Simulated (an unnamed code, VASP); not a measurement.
# GaN in two plane-wave programs

One calculation is typed for both programs; each brings its own data sets. How far apart do they land? The cell is taken from a series of runs on this material, whose earlier steps may have relaxed, scaled, displaced or heated it; both programs get it as it stands.

Method: plane waves, with VASP 6.6.1 beside it; HSE06, in the unnamed code.

## (1) The structure

It takes space group P6_3mc (No. 186, hexagonal). The conventional cell has a = 3.180 Å, b = 3.180 Å, c = 5.166 Å, α = 90.00°, β = 90.00°, γ = 120.00°. Ga has 4 N at 1.94 to 1.95 Å nearest. Nearest to N lie 4 Ga at 1.94 to 1.95 Å. Farther neighbours and most contacts between anions are not listed.

## (2) the unnamed code: G0W0 gap, HSE06

The unnamed code runs on its default PAW (the set named soft_2) files.

Quasiparticle shifts depend on high empty states and on the cores, so they are the hardest test of two PAW sets.

Contents of input.yaml:

```yaml
crystal:
  lattice:
    - [3.18, 0.0, 0.0]
    - [-1.59, 2.753960784, 0.0]
    - [0.0, 0.0, 5.166]
  atoms:
    - { symbol: Ga, position: [0.3333333333, 0.6666666667, 0.0] }
    - { symbol: Ga, position: [0.6666666667, 0.3333333333, 0.5] }
    - { symbol: "N", position: [0.3333333333, 0.6666666667, 0.375] }
    - { symbol: "N", position: [0.6666666667, 0.3333333333, 0.875] }
kpoints:
  mp_grid: { grid: [6, 6, 4] }
hamiltonian:
  xc: hse06
scf:
  occupations: { method: fixed }
gw:
  n_empty_bands: 135
  ecut_chi: 120
  qp_bands: [v2, c2]
  qp_kpoints: band_edges
  screening: { model: contour_deformation }
```

Run with:

```
> dft run input.yaml --threads 3 --pin off --max-ram 92160MiB --backend cuda --devices 1 --max-vram 13GiB --events-out ev --progress --plain --runs-dir out
```

Numbers of over 12 decimals in the logs are rounded to 6 here.

The log of the run:

```text
GPUs: using 1 of 1 available (devices: 1).
Engine: dft, x86_64-unknown-linux-gnu
Pseudopotentials: kind: paw
Pseudopotential: Ga, paw, valence charge 13, recommended cutoff 420 eV (normal), Ga.paw
Pseudopotential: N, paw, valence charge 5, recommended cutoff 420 eV (normal), N.paw
Functional definition: HSE06
  parameter a = 0.25
  parameter omega = 0.11/bohr
  exchange = pbe_x - a*pbe_x_sr(omega) + a*exact_x_sr(omega)
  correlation = pbe_c
davidson cushion auto → on  (no smearing: the cushion is to keep the highest requested band from converging to the state above it; pin scf.eigensolver.cushion to override)
device memory: the entry about to start is reckoned to put 0.6 GiB on a device that reports 33.0 GiB free (of which the cap on the GPU budget leaves the run 13.0 GiB)
GPU FFT provider: cuFFT
GPU libraries: cuBLAS 13.8.2, cuFFT 12.4.0, cuSOLVER 12.3.4
Crystal: 4 atoms, lattice volume = 45.242 Å³
Basis set: ecut = 420 eV, 881 PW (Γ)
Bands: 22, of which v1, the nominal top of the filled ones, is band 18 counted from 1 (17 counted from 0)
Symmetry: 12 space group operations
Space group: P63mc (ITA 186), of the structure as read, at distance tolerance 3.6e-5 Å
k-points: 21 of 144 (time reversal used)
Non-local potential: Ga, projectors of the file, l = 0: 2, l = 1: 2, l = 2: 3, l = 3: 1
Non-local potential: N, projectors of the file, l = 0: 2, l = 1: 2, l = 2: 1
PAW form: soft (Blöchl's): semilocal exchange-correlation on the pseudo side does not see the compensation charge
PAW frozen core: Ga, regenerated for the run's functional, and the local potential with it (the file was generated under x = pbe(κ = 0.804, μ = 0.219515), c = pbe(β = 0.066725))
PAW frozen core: N, regenerated for the run's functional, and the local potential with it (the file was generated under x = pbe(κ = 0.804, μ = 0.219515), c = pbe(β = 0.066725))
PAW one-centre angular grid: Ga, 590 points (default); XC on 64 Gauss nodes
PAW one-centre angular grid: N, 110 points (default); XC on 64 Gauss nodes
Initial density: superposition of atomic densities (neutral atoms: chi_scale 0, normalization atom), corrected by the library's trained network
Initial wavefunctions: pseudopotential atomic-orbital guess
GPU buffer pool allocated for 20736 grid points (all kernels)
GPU transforms: local potential and band sums: pruned to the plane-wave sphere, on 24×24×36
Functional: x = pbe(κ = 0.804, μ = 0.219515), c = pbe(β = 0.066725), warm-up for x = pbe(κ = 0.804, μ = 0.219515) + 0.25 (exact − pbe) at short range (hse, ω = 0.207870 Å⁻¹), c = pbe(β = 0.066725); HSE06 as pw.x's `hse` composes it (authors' and Libxc's form: `xc: wpbeh`)
SCF iter   1: F=—  HF=-8335.799793 eV  |F-HF|=—  |Δ(HF+E_count)|=         —  Δρ=9.11e-4  dr2=2.10e-4  ethr=1.77e-3  ⟨swp⟩=2.0  Hψ=3174  notcnv=0
preconditioner: auto → none  [insulator: Δε(μ)=1.958 eV  Ē_g=16.652 eV  n_scr=22 (ndim 8)  ℏωp=33.1 eV  f_vac=0.008]
SCF iter   2: F=-8335.800176 eV  HF=-8335.800112 eV  |F-HF|=6.34e-5  |Δ(HF+E_count)|=   3.19e-4  Δρ=4.50e-4  dr2=5.42e-5  ethr=5.84e-7  ⟨swp⟩=5.0  Hψ=1867  notcnv=0
SCF 1 stopped early in 2 iterations: F = -8335.800176 eV  dr2 = 5.42e-5
  greatest PAW one-centre occupation: 0.995 electrons in one spin orbital (limit 2), on the Ga atom at site 0 (counted from 0), in its partial waves of l = 2
device memory: the entry about to start is reckoned to put 1.2 GiB on a device that reports 32.8 GiB free (of which the cap on the GPU budget leaves the run 13.0 GiB)
GPU FFT provider: cuFFT
GPU libraries: cuBLAS 13.8.2, cuFFT 12.4.0, cuSOLVER 12.3.4
Initial density: handed on by an earlier stage of this run
Initial wavefunctions: those handed on with the density
GPU buffer pool allocated for 20736 grid points (all kernels)
GPU transforms: local potential and band sums: pruned to the plane-wave sphere, on 24×24×36
Functional: x = pbe(κ = 0.804, μ = 0.219515) + 0.25 (exact − pbe) at short range (hse, ω = 0.207870 Å⁻¹), c = pbe(β = 0.066725); HSE06 as pw.x's `hse` composes it (authors' and Libxc's form: `xc: wpbeh`)
Exchange kernel: α = 0.2500, screened, ω = 0.2079 Å⁻¹, Wigner–Seitz truncation, v(0) = 1044.1015 eV·Å³, q-mesh 6×6×4, nearest image of the exchange supercell L = 19.08 Å, pair-density grid 18×18×30, without the augmentation charges, whose exchange is taken in its separable form by FFT convolution over the k-point mesh (sized by the pseudopotential files, 20×20×36 at the most), smooth part of the exact exchange by density-matrix convolution in up to 2.40 GiB of GPU memory as planned if the GPU has room (build and FFT work areas not counted)
Frozen-core exchange: fock
SCF iter   1: F=—  HF=-8336.828210 eV  |F-HF|=—  |Δ(HF+E_count)|=         —  Δρ=1.75e-2  dr2=5.46e-2  ethr=1.51e-6  ⟨swp⟩=7.5  Hψ=2554  notcnv=0
preconditioner: auto → none  [insulator: Δε(μ)=3.187 eV  Ē_g=19.755 eV  n_scr=22 (ndim 8)  ℏωp=33.1 eV  f_vac=0.008]
[...]
Exchange-term sweep: 11 of 21 (spin, k) points
Exchange-term sweep: 12 of 21 (spin, k) points
Exchange-term sweep: 13 of 21 (spin, k) points
Exchange-term sweep: 14 of 21 (spin, k) points
Exchange-term sweep: 15 of 21 (spin, k) points
Exchange-term sweep: 16 of 21 (spin, k) points
Exchange-term sweep: 17 of 21 (spin, k) points
Exchange-term sweep: 18 of 21 (spin, k) points
Exchange-term sweep: 19 of 21 (spin, k) points
Exchange-term sweep: 20 of 21 (spin, k) points
Exchange-term sweep: 21 of 21 (spin, k) points
G₀W₀ screening: q 1/21
[... further progress lines ...]
hybrid SCF converged: 2 outer / 11 inner (+2 warm-up), last move |dexx| = 2.59e-6 eV, tail = 6.95e-8 eV
Stability not checked: this state was not tested for a lower state beside it, because the functional holds exact exchange (a hybrid, or Hartree-Fock), whose exchange loop this test does not read (fock_operator; see scf.lower_state_search)
Free energy (F): -8336.816661 eV
Frozen-core exchange: fock
Harris-Foulkes:  -8336.816661 eV  (|F-HF|=7.11e-9)
Internal energy: -8336.816661 eV  (E = F + TS)
E sigma→0 (E₀):  -8336.816661 eV
Fermi energy:    9.018885 eV
--- Per-component energies (eV) ---
  E_band       = -87.566299
  E_kinetic    = 494.356400
  E_local      = -3895.912256  (includes V_loc(G=0)·N_el)
  E_nonlocal   = 949.759390
  E_hartree    = 1801.715143
  E_xc         = -207.373615
  E_vxc        = -214.611612  (∫ρ·V_xc dr)
  E_exx        = -124.107378  (= α·E_x^exact, valence–valence)
  E_paw        = -4171.607863  (= ΣΔE_a)
  E_vpaw       = -776.372790  (= ΣTr[D̂ρ^β])
  E_aug_tail   = 0.000048  (compensation charges beyond the density's cutoff)
  E_ewald      = -3183.826728
  E_core_change = 0.180199  (= ΣΔE_core)
  E_smearing   = -0.000000  (= −TS)
  E_closure    = -0.000000  (closes the sum)
  Σ components = -8336.816661   (vs F -8336.816661, Δ=0.00e0)
--- Band table (eV; the first three rows and the last of 21) ---
  k-point 0: bands = [... 14 lower, 7.8713, 8.9611, 9.0189, 9.0189, 12.2519, 14.7546]
  k-point 1: bands = [... 14 lower, 8.0311, 8.0311, 8.8427, 8.8427, 13.4452, 14.8673]
  k-point 2: bands = [... 14 lower, 8.4293, 8.4293, 8.4293, 8.4293, 14.7230, 14.7230]
  k-point 20: bands = [... 14 lower, 4.4756, 4.4756, 7.4071, 7.4071, 16.9825, 16.9825]
  guard bands above this table: 2 of the run's 22 bands. The solve was not asked for them (output.publish_guard_bands: true or output.eigenvalues: true publishes all)
--- G₀W₀: contour deformation, 6 samples at zero and on the imaginary axis and 2 off it, 144 q-points, 135 empty bands' worth ---
  eigenvalues of the whole cell's RPA ε∞ on this k-mesh (on a slab, of 1 + 4πα/V) = 4.5146, 4.5146, 4.5262; static W/v taken at q = 0 is 0.221345
  bands read: the sum over 153 bands ends inside a degenerate multiplet in 8 slots, whose members it reads at an even weight; the widest, k=2: bands 153 to 156 (counted from 1) at 1/4 each
  gw.qp_kpoints: band_edges: 15 of 21 stored k-points solved, in 1 pass; an edge of the gap read off the rows below is read off those points alone
    valence top: of the k-points left out ik 12 came nearest to being solved in a further pass, in band 18 (counted from 1, as in the quasiparticle table): it holds the edge there only if its correction is more favourable than any solved in that band by at least 1.000 eV; those differ by 0.181 eV
    conduction bottom: of the k-points left out ik 13 came nearest to being solved in a further pass, in band 19 (counted from 1, as in the quasiparticle table): it holds the edge there only if its correction is more favourable than any solved in that band by at least 2.884 eV; those differ by 0.357 eV
    ik  band        ε_KS         Σx   Σc(E_QP)       V_xc       Z   E_QP_lin       E_QP  E_QP is
     0    17      9.0189   -23.7007     2.8682   -20.8177  0.8038     9.0041     9.0041  root
     0    18      9.0189   -23.7007     2.8682   -20.8177  0.8038     9.0041     9.0041  root
     0    19     12.2519   -10.8815    -3.6330   -14.9617  0.8346    12.7003    12.6992  root
     0    20     14.7546    -9.7064    -4.2113   -14.3703  0.8394    15.2085    15.2072  root
     1    17      8.8427   -23.5716     2.9005   -20.6445  0.8034     8.8161     8.8161  root
     1    18      8.8427   -23.5716     2.9005   -20.6445  0.8034     8.8161     8.8161  root
     1    19     13.4452   -11.3431    -3.6579   -15.5014  0.8277    13.9471    13.9456  root
     1    20     14.8673    -9.6792    -4.2298   -14.3674  0.8369    15.3272    15.3258  root
     2    17      8.4293   -23.2505     2.9660   -20.2326  0.8025     8.3775     8.3775  root
     2    18      8.4293   -23.2505     2.9660   -20.2326  0.8025     8.3775     8.3775  root
     2    19     14.7230   -10.2844    -4.1188   -14.8963  0.8281    15.2179    15.2162  root
     2    20     14.7230   -10.2844    -4.1188   -14.8963  0.8281    15.2179    15.2162  root
     3    17      8.6474   -23.2792     2.8812   -20.3612  0.8035     8.6106     8.6106  root
     3    18      8.7619   -23.4707     2.9089   -20.5315  0.8032     8.7316     8.7316  root
     3    19     13.8016   -11.1999    -3.7338   -15.4406  0.8265    14.3100    14.3084  root
     3    20     16.1110    -9.9137    -4.3855   -14.8040  0.8312    16.6177    16.6159  root
     4    17      8.2466   -23.0127     2.9509   -19.9957  0.8025     8.1805     8.1806  root
     4    18      8.5302   -23.2815     2.9418   -20.2929  0.8027     8.4833     8.4833  root
     4    19     14.4165   -10.7768    -3.9025   -15.1798  0.8250    14.9188    14.9171  root
     4    20     16.1921    -9.8751    -4.4247   -14.8064  0.8275    16.7006    16.6987  root
     5    17      8.0026   -22.8614     3.0153   -19.7672  0.8014     7.9235     7.9236  root
     5    18      8.0026   -22.8614     3.0153   -19.7672  0.8014     7.9235     7.9236  root
     5    19     15.6645   -10.0909    -4.2692   -14.8550  0.8216    16.1612    16.1594  root
     5    20     15.6645   -10.0909    -4.2692   -14.8550  0.8216    16.1612    16.1594  root
[...]
18    17      5.7501   -21.3522     3.3120   -17.8570  0.7916     5.5665     5.5669  root
    18    18      6.0771   -21.6537     3.3019   -18.1561  0.7939     5.8810     5.8814  root
    18    19     15.3075    -6.9535    -3.9908   -11.0941  0.8482    15.4574    15.4572  root
    18    20     18.7087   -10.8125    -5.0363   -16.5233  0.8032    19.3878    19.3832  root
    20    17      7.4071   -22.2388     3.0785   -19.0709  0.7990     7.3177     7.3178  root
    20    18      7.4071   -22.2388     3.0785   -19.0709  0.7990     7.3177     7.3178  root
    20    19     16.9825    -8.9665    -4.4617   -13.8289  0.8362    17.3844    17.3832  root
    20    20     16.9825    -8.9665    -4.4617   -13.8289  0.8362    17.3844    17.3832  root
```

It took 35 s on 1 × NVIDIA H100 80GB HBM3 (shared by up to 6 runs) with 3 threads of AMD EPYC 7R13 (Zen 3), shared host; peak memory 1.6 GiB.

The column dr2 measures how far the density is from self-consistency, as an energy; F and HF (Harris–Foulkes) agree once it is small.

(Part 1 of 2 ends here.)

[Lines on the potential files, build, host, timing and source positions are cut from VASP's logs without a mark.]

[Logs are printed without paths, hosts, clocks, repeated set-up lines and the standing remarks that a program may print on its own settings, such as how far it seeks lower states.]

[Hosts, paths, dates, database ids (printed as entryN), source tags and the programs' standing remarks are cut or masked in the printed files.]

[VASP runs that did not converge can be left out without a line of their own.]
